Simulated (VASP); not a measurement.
ZnTe (zinc blende): the bulk modulus from VASP (plane waves, PAW) at several levels of theory. Static lattice, third-order Birch-Murnaghan fit over five volumes. The measured value holds thermal and zero-point effects that the static calculation lacks.

```tsv
level	bulk modulus (GPa)	error against measurement
LDA	55.4	+8.5 %
PBE	43.3	-15.1 %
PBEsol	50.3	-1.3 %
RPBE	37.9	-25.7 %
AM05	47.6	-6.6 %
PBE-D3(BJ)	49.2	-3.5 %
PBE-D4	49.4	-3.1 %
optB88-vdW	44.8	-12.1 %
rev-vdW-DF2	45.9	-10.0 %
revTPSS	46.0	-9.8 %
SCAN	50.8	-0.4 %
r2SCAN	49.5	-2.8 %
r2SCAN+rVV10	51.7	+1.4 %
HSEsol	52.7	+3.4 %
PBE0	48.8	-4.3 %
```

Measured: 51.0 GPa (as given by Determination of phase transition pressures of ZnTe under quasihydrostatic conditions, doi 10.1007/BF00998350 (1994)).

The cell of the LDA run:

```xyz
2
Lattice="0.0000 3.0016 3.0016 3.0016 0.0000 3.0016 3.0016 3.0016 0.0000" Properties=species:S:1:pos:R:3 pbc="T T T"
Zn     0.0000     0.0000     0.0000
Te     1.5008     1.5008     1.5008
```

Only levels that ran to the end are used. Left out are those held back, those with too coarse a band path, GW runs whose mesh misses a band edge, hybrids' fits of cells that aren't cubic and levels without matching references; a question may draw on a part of the rest.

The compound is ZnTe in the zinc blende structure.
